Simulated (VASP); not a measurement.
**CaRhO3: magnetic orders**

Aim: compare collinear orders of CaRhO3. The start is a computed cell from the Materials Project.

Program: VASP 6.6.1. Level of theory: PBE, DFT+U (Rh d 2 eV), spin-polarised, from parallel moments; plane waves and PAW (Ca_sv, Rh_pv, O), in the first sound run; inputs show where later runs differ. Results are calculated unless marked as measured.

## Step 1: The starting structure

The structure is orthorhombic, space group Cmcm (No. 63). The conventional cell has a = 3.113 Å, b = 9.802 Å, c = 7.298 Å, α = 90.00°, β = 90.00°, γ = 90.00°. Nearest to Ca lie 8 O at 2.31 to 2.51 Å. Rh has 6 O at 1.97 to 2.03 Å nearest. Nearest to O lie 2 Rh at 1.97 Å and 2 Ca at 2.31 Å. Nearest to O lie 2 Rh at 2.03 Å and 3 Ca at 2.44 to 2.51 Å. Farther neighbours and most contacts between anions are not listed.

As a file:

```xyz
10
Lattice="1.5566 -4.9010 0.0000 1.5566 4.9010 0.0000 0.0000 0.0000 7.2976" Properties=species:S:1:pos:R:3 pbc="T T T"
Ca    1.5566   -2.4489    1.8244
Ca    1.5566    2.4489    5.4732
Rh    0.0000    0.0000    3.6488
Rh    0.0000    0.0000    0.0000
O     1.5566    4.1608    1.8244
O     1.5566   -4.1608    5.4732
O     1.5566    1.2408    3.2679
O     1.5566   -1.2408    4.0297
O     1.5566    1.2408    0.3809
O     1.5566   -1.2408    6.9167
```

## Step 2: Magnetic order, 10 atoms, start order ferro

Each run starts from other signs of the moments at the same geometry and cutoff; gentle mixing helps it keep them. Any wave vector in a name is a fraction of the reciprocal vectors of the first cell as typed.

Contents of INCAR:

```
SYSTEM = CaRhO3
PREC = Normal
ENCUT = 480
EDIFF = 1E-06
NELM = 150
ISMEAR = -1
SIGMA = 0.05
LREAL = .FALSE.
ALGO = Normal
GGA = PE
NBANDS = 53
ISPIN = 2
MAGMOM = 0 0 1 1 0 0 0 0 0 0
LDAU = .TRUE.
LDAUTYPE = 2
LDAUL = -1 2 -1
LDAUU = 0 2 0
LDAUJ = 0 0 0
LDAUPRINT = 1
LASPH = .TRUE.
LMAXMIX = 4
LORBIT = 11
LWAVE = .FALSE.
LCHARG = .TRUE.
KPAR = 4
AMIX = 0.2
BMIX = 1E-04
AMIX_MAG = 0.8
BMIX_MAG = 1E-04
```

Contents of POSCAR:

```
CaRhO3
1.0
    1.5565709103     -4.9009609359      0.0000000000
    1.5565709103      4.9009609359      0.0000000000
    0.0000000000      0.0000000000      7.2975860801
Ca Rh O
2 2 6
Direct
    0.7498370300      0.2501629700      0.2500000000
    0.2501629700      0.7498370300      0.7500000000
    0.0000000000      0.0000000000      0.5000000000
    0.0000000000      0.0000000000      0.0000000000
    0.0755089500      0.9244910500      0.2500000000
    0.9244910500      0.0755089500      0.7500000000
    0.3734113300      0.6265886700      0.4478044100
    0.6265886700      0.3734113300      0.5521955900
    0.3734113300      0.6265886700      0.0521955900
    0.6265886700      0.3734113300      0.9478044100
```

Contents of KPOINTS:

```
Automatic mesh
0
Gamma
8 8 4
0 0 0
```

The projector-augmented-wave data sets are Ca_sv, Rh_pv and O (PBE family, release 64).

Run with:

```
> mpirun -np 4 vasp_std
```

The program printed:

```text
[banner, memory and clock lines left out]
running    4 mpi-ranks, on    1 nodes
 distrk:  each k-point on    1 cores,    4 groups
 distr:  one band on    1 cores,    1 groups

 POSCAR found type information on POSCAR CaRhO
 POSCAR found :  3 types and      10 ions
 LDA part: xc-table for (Slater+PW92), standard interpolation
 POSCAR, INCAR and KPOINTS ok, starting setup
 FFT: planning ... GRIDC
 FFT: planning ... GRID_SOFT
 FFT: planning ... GRID
 WAVECAR not read
 entering main loop
       N       E                     dE             d eps       ncg     rms          rms(c)
DAV:   1     0.973622517276E+03    0.97362E+03   -0.46689E+04 13700   0.163E+03
DAV:   2     0.159967442503E+02   -0.95763E+03   -0.92331E+03 14381   0.499E+02
DAV:   3    -0.723242756929E+02   -0.88321E+02   -0.87017E+02 18504   0.143E+02
DAV:   4    -0.751968474724E+02   -0.28726E+01   -0.28630E+01 19990   0.228E+01
DAV:   5    -0.753172664311E+02   -0.12042E+00   -0.12036E+00 20058   0.353E+00    0.438E+01
DAV:   6    -0.613504882535E+02    0.13967E+02   -0.33612E+01 15051   0.354E+01    0.215E+01
DAV:   7    -0.616193358621E+02   -0.26885E+00   -0.49131E+00 14912   0.100E+01    0.194E+01
DAV:   8    -0.616740648682E+02   -0.54729E-01   -0.24673E-01 19876   0.286E+00    0.143E+01
DAV:   9    -0.617773174419E+02   -0.10325E+00   -0.14555E-01 15708   0.286E+00    0.561E+00
DAV:  10    -0.617921292479E+02   -0.14812E-01   -0.76532E-02 14586   0.206E+00    0.130E+00
DAV:  11    -0.617933946935E+02   -0.12654E-02   -0.17414E-02 16520   0.807E-01    0.745E-01
DAV:  12    -0.617939861360E+02   -0.59144E-03   -0.22800E-03 14927   0.290E-01    0.376E-01
DAV:  13    -0.617941368076E+02   -0.15067E-03   -0.21480E-03 15499   0.266E-01    0.126E-01
DAV:  14    -0.617941546706E+02   -0.17863E-04   -0.32521E-04 15550   0.101E-01    0.876E-02
DAV:  15    -0.617942033481E+02   -0.48678E-04   -0.14486E-04 15691   0.538E-02    0.636E-02
DAV:  16    -0.617942124556E+02   -0.91074E-05   -0.23976E-05 15347   0.265E-02    0.496E-02
DAV:  17    -0.617942142068E+02   -0.17512E-05   -0.22040E-05 14835   0.246E-02    0.201E-02
DAV:  18    -0.617942154141E+02   -0.12073E-05   -0.40911E-06 13577   0.111E-02    0.902E-03
DAV:  19    -0.617942151657E+02    0.24841E-06   -0.10234E-06  8543   0.653E-03
   1 F= -.61794215E+02 E0= -.61780200E+02  d E =-.280309E-01  mag=     1.9994
```

Wall time 4 min (4 MPI ranks of AMD EPYC 7R43, shared host); peak memory 2.1 GiB.

The logs omit lines about the potential files and the build; timing stands in the text.

OUTCAR, selected parts (step 2):

```text
ion  position               nearest neighbor table
   1  0.750  0.250  0.250-   5 2.31   5 2.31   7 2.44   7 2.44   9 2.44   9 2.44  10 2.51   8 2.51
                             4 3.06   3 3.06
   2  0.250  0.750  0.750-   6 2.31   6 2.31  10 2.44   8 2.44   8 2.44  10 2.44   9 2.51   7 2.51
                             4 3.06   3 3.06
   3  0.000  0.000  0.500-   5 1.97   6 1.97   8 2.03   7 2.03   8 2.03   7 2.03   1 3.06   2 3.06

  LATTYP: Found a base centered orthorhombic cell.
 ALAT       =     3.1131418206
 B/A-ratio  =     3.1485625894
 C/A-ratio  =     2.3441225940

 Subroutine GETGRP returns: Found  8 space group operations
 (whereof  4 operations were pure point group operations)

The static configuration has the point symmetry C_2h.
 The point group associated with its full space group is D_2h.

 Found     63 irreducible k-points:

   k-points           NKPTS =     63   k-points in BZ     NKDIM =     63   number of bands    NBANDS=     53

   dimension x,y,z NGX =    28 NGY =   28 NGZ =   40
   dimension x,y,z NGXF=    56 NGYF=   56 NGZF=   80

   ENCUT  =  480.0 eV  35.28 Ry    5.94 a.u.   9.19  9.19 13.04*2*pi/ulx,y,z

   NELECT =      86.0000    total number of electrons

 k-points in reciprocal lattice and weights: Automatic mesh
   0.00000000  0.00000000  0.00000000       0.004
   0.12500000  0.00000000  0.00000000       0.016
   0.25000000  0.00000000  0.00000000       0.016
   0.37500000  0.00000000  0.00000000       0.016
   0.50000000  0.00000000  0.00000000       0.008
   0.12500000  0.12500000  0.00000000       0.008
   0.25000000  0.12500000  0.00000000       0.016
   0.37500000  0.12500000  0.00000000       0.016
   0.50000000  0.12500000  0.00000000       0.016
[...]
-0.37500000  0.37500000  0.50000000       0.008
   0.50000000  0.50000000  0.50000000       0.004

atom =   3  type =  2  l = 2

 onsite density matrix

spin component  1

  0.5147  0.0000  0.0000  0.1405  0.0000
  0.0000  0.8147 -0.1805  0.0000  0.0262
  0.0000 -0.1805  0.6184  0.0000  0.0541
  0.1405  0.0000  0.0000  0.9035  0.0000
  0.0000  0.0262  0.0541  0.0000  0.9128

spin component  2

  0.4512  0.0000  0.0000  0.0082  0.0000
  0.0000  0.7574 -0.1424  0.0000  0.0485
  0.0000 -0.1424  0.5821  0.0000  0.0317
  0.0082  0.0000  0.0000  0.5078  0.0000
  0.0000  0.0485  0.0317  0.0000  0.8967

 occupancies and eigenvectors

  o =  0.4501  v =  0.0000  0.0000  0.0000  0.0000  0.0000 -0.9901  0.0000  0.0000  0.1405  0.0000      0.0000  0.0000  0.0000  0.0000  0.0000  0.0000  0.0000  0.0000  0.0000  0.0000
  o =  0.4693  v = -0.9514  0.0000  0.0000  0.3079  0.0000  0.0000  0.0000  0.0000  0.0000  0.0000      0.0000  0.0000  0.0000  0.0000  0.0000  0.0000  0.0000  0.0000  0.0000  0.0000
  o =  0.4959  v =  0.0000  0.0000  0.0000  0.0000  0.0000  0.0000  0.4926  0.8609  0.0000 -0.1276      0.0000  0.0000  0.0000  0.0000  0.0000  0.0000  0.0000  0.0000  0.0000  0.0000
  o =  0.5023  v =  0.0000  0.5042  0.8514  0.0000 -0.1445  0.0000  0.0000  0.0000  0.0000  0.0000      0.0000  0.0000  0.0000  0.0000  0.0000  0.0000  0.0000  0.0000  0.0000  0.0000
  o =  0.5090  v =  0.0000  0.0000  0.0000  0.0000  0.0000 -0.1405  0.0000  0.0000 -0.9901  0.0000      0.0000  0.0000  0.0000  0.0000  0.0000  0.0000  0.0000  0.0000  0.0000  0.0000
  o =  0.8277  v =  0.0000  0.0000  0.0000  0.0000  0.0000  0.0000 -0.7981  0.5053  0.0000  0.3283      0.0000  0.0000  0.0000  0.0000  0.0000  0.0000  0.0000  0.0000  0.0000  0.0000
  o =  0.9127  v =  0.0000  0.0000  0.0000  0.0000  0.0000  0.0000  0.3471 -0.0599  0.0000  0.9359      0.0000  0.0000  0.0000  0.0000  0.0000  0.0000  0.0000  0.0000  0.0000  0.0000
  o =  0.9167  v =  0.0000 -0.6471  0.2617  0.0000 -0.7161  0.0000  0.0000  0.0000  0.0000  0.0000      0.0000  0.0000  0.0000  0.0000  0.0000  0.0000  0.0000  0.0000  0.0000  0.0000
  o =  0.9269  v =  0.0000 -0.5719  0.4545  0.0000  0.6829  0.0000  0.0000  0.0000  0.0000  0.0000      0.0000  0.0000  0.0000  0.0000  0.0000  0.0000  0.0000  0.0000  0.0000  0.0000
  o =  0.9490  v = -0.3079  0.0000  0.0000 -0.9514  0.0000  0.0000  0.0000  0.0000  0.0000  0.0000      0.0000  0.0000  0.0000  0.0000  0.0000  0.0000  0.0000  0.0000  0.0000  0.0000

atom =   4  type =  2  l = 2

 onsite density matrix

spin component  1

  0.5147  0.0000  0.0000 -0.1405  0.0000
  0.0000  0.8147  0.1805  0.0000 -0.0262
  0.0000  0.1805  0.6184  0.0000  0.0541
 -0.1405  0.0000  0.0000  0.9035  0.0000
  0.0000 -0.0262  0.0541  0.0000  0.9128

spin component  2

  0.4512  0.0000  0.0000 -0.0082  0.0000
  0.0000  0.7574  0.1424  0.0000 -0.0485
  0.0000  0.1424  0.5821  0.0000  0.0317
 -0.0082  0.0000  0.0000  0.5078  0.0000
  0.0000 -0.0485  0.0317  0.0000  0.8967

 occupancies and eigenvectors

  o =  0.4501  v =  0.0000  0.0000  0.0000  0.0000  0.0000 -0.9901  0.0000  0.0000 -0.1405  0.0000      0.0000  0.0000  0.0000  0.0000  0.0000  0.0000  0.0000  0.0000  0.0000  0.0000
  o =  0.4693  v = -0.9514  0.0000  0.0000 -0.3079  0.0000  0.0000  0.0000  0.0000  0.0000  0.0000      0.0000  0.0000  0.0000  0.0000  0.0000  0.0000  0.0000  0.0000  0.0000  0.0000
  o =  0.4959  v =  0.0000  0.0000  0.0000  0.0000  0.0000  0.0000 -0.4926  0.8609  0.0000 -0.1276      0.0000  0.0000  0.0000  0.0000  0.0000  0.0000  0.0000  0.0000  0.0000  0.0000
  o =  0.5023  v =  0.0000 -0.5042  0.8514  0.0000 -0.1445  0.0000  0.0000  0.0000  0.0000  0.0000      0.0000  0.0000  0.0000  0.0000  0.0000  0.0000  0.0000  0.0000  0.0000  0.0000
  o =  0.5090  v =  0.0000  0.0000  0.0000  0.0000  0.0000 -0.1405  0.0000  0.0000  0.9901  0.0000      0.0000  0.0000  0.0000  0.0000  0.0000  0.0000  0.0000  0.0000  0.0000  0.0000
  o =  0.8277  v =  0.0000  0.0000  0.0000  0.0000  0.0000  0.0000  0.7981  0.5053  0.0000  0.3283      0.0000  0.0000  0.0000  0.0000  0.0000  0.0000  0.0000  0.0000  0.0000  0.0000
  o =  0.9127  v =  0.0000  0.0000  0.0000  0.0000  0.0000  0.0000 -0.3471 -0.0599  0.0000  0.9359      0.0000  0.0000  0.0000  0.0000  0.0000  0.0000  0.0000  0.0000  0.0000  0.0000
  o =  0.9167  v =  0.0000  0.6471  0.2617  0.0000 -0.7161  0.0000  0.0000  0.0000  0.0000  0.0000      0.0000  0.0000  0.0000  0.0000  0.0000  0.0000  0.0000  0.0000  0.0000  0.0000
  o =  0.9269  v =  0.0000  0.5719  0.4545  0.0000  0.6829  0.0000  0.0000  0.0000  0.0000  0.0000      0.0000  0.0000  0.0000  0.0000  0.0000  0.0000  0.0000  0.0000  0.0000  0.0000
  o =  0.9490  v = -0.3079  0.0000  0.0000  0.9514  0.0000  0.0000  0.0000  0.0000  0.0000  0.0000      0.0000  0.0000  0.0000  0.0000  0.0000  0.0000  0.0000  0.0000  0.0000  0.0000

 average (electrostatic) potential at core
       1 -42.0676       2 -42.0676       3 -77.6858       4 -77.6858       5 -69.6099
       6 -69.6099       7 -69.4564       8 -69.4564       9 -69.4564      10 -69.4564

 E-fermi :   5.4108

 spin component 1
 k-point     1 :       0.0000    0.0000    0.0000
  band No.  band energies     occupation
    ...
     40       3.9850      1.00000
     41       4.0239      1.00000
     42       4.7339      1.00000
     43       4.9302      0.99993
     44       5.0373      0.99943
     45       7.5173      0.00000
     46       8.1057      0.00000
     47       8.3373      0.00000
     48       8.8491      0.00000
     49      10.4723      0.00000
    ...

 k-point     2 :       0.1250    0.0000    0.0000
  band No.  band energies     occupation
    ...
     40       4.2155      1.00000
     41       4.3342      1.00000
     42       4.6401      1.00000
     43       4.8045      0.99999
     44       4.9850      0.99980
     45       7.4766      0.00000
     46       7.9844      0.00000
     47       8.1217      0.00000
     48       8.8946      0.00000
     49      10.8158      0.00000
    ...

 k-point     3 :       0.2500    0.0000    0.0000
  band No.  band energies     occupation
    ...
     40       4.3208      1.00000
     41       4.4089      1.00000
     42       4.4642      1.00000
     43       4.6487      1.00000
     44       4.8799      0.99998
     45       7.4165      0.00000
     46       7.8150      0.00000
     47       7.8185      0.00000
     48       9.0638      0.00000
     49      11.6090      0.00000
    ...

 k-point     4 :       0.3750    0.0000    0.0000
  band No.  band energies     occupation
    ...
     40       3.9730      1.00000
     41       4.0168      1.00000
     42       4.0242      1.00000
     43       4.8925      0.99997
     44       4.8967      0.99997
     45       7.4050      0.00000
     46       7.6398      0.00000
     47       7.7262      0.00000
     48       9.3201      0.00000
     49      11.8674      0.00000
    ...

 k-point     5 :       0.5000    0.0000    0.0000
  band No.  band energies     occupation
    ...
     40       3.4807      1.00000
     41       3.5424      1.00000
     42       3.8850      1.00000
     43       4.9399      0.99992
     44       4.9831      0.99981
     45       7.4102      0.00000
     46       7.5280      0.00000
     47       7.7311      0.00000
     48       9.4614      0.00000
     49      11.8499      0.00000
    ...

 k-point     6 :       0.1250    0.1250    0.0000
  band No.  band energies     occupation
    ...
     40       4.3186      1.00000
     41       4.3489      1.00000
     42       4.4530      1.00000
     43       4.6572      1.00000
     44       4.8606      0.99998
     45       7.4343      0.00000
     46       7.8782      0.00000
     47       7.8944      0.00000
     48       9.0251      0.00000
     49      11.6342      0.00000
    ...

  Total        3.1109071      3.1563888      2.4949555      0.0000000      0.0000000      0.0000000
  in kB       44.7649647     45.4194318     35.9016171      0.0000000      0.0000000      0.0000000
  external PRESSURE =      42.0286712 kB  Pullay stress =       0.0000000 kB

  energy-cutoff  :      480.00
  volume of cell :      111.34
      direct lattice vectors                 reciprocal lattice vectors
     1.556570910 -4.900960936  0.000000000     0.321218903 -0.102020809  0.000000000
     1.556570910  4.900960936  0.000000000     0.321218903  0.102020809  0.000000000
     0.000000000  0.000000000  7.297586080     0.000000000  0.000000000  0.137031614

 POSITION                                       TOTAL-FORCE (eV/Angst)
 -----------------------------------------------------------------------------------
      1.55657     -2.44888      1.82440         0.000000     -0.015203     -0.000000
      1.55657      2.44888      5.47319         0.000000      0.015203      0.000000
      0.00000      0.00000      3.64879         0.000000      0.000000      0.000000
      0.00000      0.00000      0.00000        -0.000000      0.000000      0.000000
      1.55657      4.16083      1.82440         0.000000     -0.089566      0.000000
      1.55657     -4.16083      5.47319         0.000000      0.089566      0.000000
      1.55657      1.24081      3.26789         0.000000      0.180448     -0.038592
      1.55657     -1.24081      4.02969         0.000000     -0.180448      0.038592
      1.55657      1.24081      0.38090         0.000000      0.180448      0.038592
      1.55657     -1.24081      6.91668         0.000000     -0.180448     -0.038592
 -----------------------------------------------------------------------------------
    total drift:                                0.000000      0.000000      0.000000

  FREE ENERGIE OF THE ION-ELECTRON SYSTEM (eV)
  ---------------------------------------------------
  free  energy   TOTEN  =       -61.7942151657 eV

  energy  without entropy=      -61.7661842824  energy(sigma->0) =      -61.78019972

 total charge
# of ion       s       p       d       tot
------------------------------------------
    1        2.032   5.874   0.291   8.197
    2        2.032   5.874   0.291   8.197
    3        0.378   6.384   6.910  13.672
    4        0.378   6.384   6.910  13.672
    5        1.568   3.450   0.000   5.018
    6        1.568   3.450   0.000   5.018
    7        1.567   3.419   0.000   4.986
    8        1.567   3.419   0.000   4.986
    9        1.567   3.419   0.000   4.986
   10        1.567   3.419   0.000   4.986
--------------------------------------------------
tot         14.223  45.095  14.401  73.720

 magnetization (x)
# of ion       s       p       d       tot
------------------------------------------
    1        0.003   0.003   0.001   0.007
    2        0.003   0.003   0.001   0.007
    3        0.002   0.002   0.569   0.572
    4        0.002   0.002   0.569   0.572
    5        0.002   0.156   0.000   0.158
    6        0.002   0.156   0.000   0.158
    7        0.002   0.095   0.000   0.096
    8        0.002   0.095   0.000   0.096
    9        0.002   0.095   0.000   0.096
   10        0.002   0.095   0.000   0.096
--------------------------------------------------
tot          0.021   0.699   1.140   1.861

[... 6 further parts left out ...]
```

The magnetic state follows from one typed start and may not be the lowest.

This step gave:

- electronic cycles: 19
- electrons: 86
- free energy (TOTEN): -61.7942 eV
- energy at zero smearing: -61.7802 eV
- Fermi energy: 5.411 eV
- moment of the cell, from the last line of the log: 1.999 μB
- metallic: yes

Spin moment in the PAW sphere by atom:

```
atom  spin moment in the PAW sphere (μB)
 Ca1                               0.007
 Ca2                               0.007
 Rh3                               0.572
 Rh4                               0.572
  O5                               0.158
  O6                               0.158
  O7                               0.096
  O8                               0.096
  O9                               0.096
 O10                               0.096
```

Force by atom:

```csv
atom,x (eV/Å),y (eV/Å),z (eV/Å),size
Ca1,0.000,-0.015,0.000,0.015
Ca2,0.000,0.015,0.000,0.015
Rh3,0.000,0.000,0.000,0.000
Rh4,0.000,0.000,0.000,0.000
O5,0.000,-0.090,0.000,0.090
O6,0.000,0.090,0.000,0.090
O7,0.000,0.180,-0.039,0.185
O8,0.000,-0.180,0.039,0.185
O9,0.000,0.180,0.039,0.185
O10,0.000,-0.180,-0.039,0.185
```

Spin density in the bc plane of the conventional cell at fractional x = 0.500, with atoms of Ca and Rh and O within 0.2 Å of it.

Values in e/Å³, 11 rows by 16 columns, each cell a mean:
```
0.00 0.08 0.15 0.01 0.00 0.00 0.01 0.13 0.17 0.00 0.00 0.00 0.01 0.04 0.03 0.00
0.00 0.05 0.06 0.00 0.00 0.00 0.00 0.00 0.01 0.00 0.00 0.00 0.00 0.00 0.00 0.00
0.00 0.00 0.00 0.00 0.00 0.00 0.09 0.07 0.00 0.00 0.00 0.01 0.01 0.00 0.00 0.00
0.00 0.02 0.03 0.00 0.00 0.00 0.00 0.01 0.00 0.00 0.00 0.00 0.00 0.00 0.00 0.00
0.00 0.10 0.12 0.00 0.00 0.00 0.01 0.07 0.11 0.00 0.00 0.00 0.00 0.02 0.01 0.00
0.00 0.03 0.15 0.02 0.00 0.00 0.01 0.18 0.31 0.03 0.00 0.00 0.01 0.12 0.09 0.00
0.00 0.00 0.01 0.00 0.00 0.00 0.00 0.04 0.04 0.01 0.00 0.00 0.00 0.05 0.15 0.01
0.00 0.00 0.00 0.00 0.00 0.00 0.00 0.00 0.01 0.04 0.00 0.00 0.00 0.01 0.01 0.00
0.00 0.00 0.00 0.01 0.01 0.00 0.00 0.00 0.02 0.09 0.00 0.00 0.00 0.00 0.01 0.00
0.00 0.00 0.01 0.00 0.00 0.00 0.00 0.02 0.01 0.00 0.00 0.00 0.00 0.04 0.12 0.01
0.00 0.02 0.10 0.02 0.00 0.00 0.00 0.14 0.27 0.03 0.00 0.00 0.00 0.11 0.11 0.00
```
Columns run along b (9.8 Å), rows up along c (7.3 Å), edges of the conventional cell, whose origin can differ from the input's. Atoms in or near the plane, at fractional coordinates: Ca at (0.75, 0.75), Ca at (0.25, 0.25), Rh at (0.50, 0.00), Rh at (0.50, 0.50), O at (0.42, 0.75), O at (0.58, 0.25), O at (0.13, 0.95), O at (0.87, 0.05), O at (0.13, 0.55), O at (0.87, 0.45).

Valence density in the bc plane of the conventional cell at fractional x = 0.500, with atoms of Ca and Rh and O within 0.2 Å of it. It is the smooth field of the valence electrons, not physical close to the nuclei.

Ten even steps from '0' (0.0 e/Å³) to '9' (9.1 e/Å³), each cell a mean:
```
0037620000004786100000011100
0036510000001342000000000000
0012100000001000000001000000
0000000000133100000134200000
0000000000267300000256410000
0000000000155200000255310000
0000000000011100000022100000
0013310000000111000000000000
0037620000002564100000000000
0026510000014997200000013200
0001100000004886200000047510
0000000000001332000000036410
0000000100000001000000012100
0000013420000012320000000000
0000025641000015741000000000
0000025531000014630000000000
0000002210000001110000000000
0000000000000111000000024200
0000000000002663100000047510
0013210000014997200000036410
```
Columns run along b (9.8 Å), rows up along c (7.3 Å), edges of the conventional cell, whose origin can differ from the input's. Atoms in or near the plane, at fractional coordinates: Ca at (0.75, 0.75), Ca at (0.25, 0.25), Rh at (0.50, 0.00), Rh at (0.50, 0.50), O at (0.42, 0.75), O at (0.58, 0.25), O at (0.13, 0.95), O at (0.87, 0.05), O at (0.13, 0.55), O at (0.87, 0.45).

The largest moment at the end is 0.57 μB, and the moments of the cell sum to 2.00 μB.

(Continued in part 2 of 3.)

[Lines on the potential files, build, host, timing and source positions are cut from VASP's logs without a mark.]

[Logs are printed without paths, hosts, clocks, repeated set-up lines and the standing remarks that a program may print on its own settings, such as how far it seeks lower states.]

[Hosts, paths, dates, database ids (printed as entryN), source tags and the programs' standing remarks are cut or masked in the printed files.]

[Runs that stopped without an error message from VASP are left out.]

[In band tables of VASP the shares of atoms and orbitals are scaled to a sum of 1 inside the atoms' spheres.]
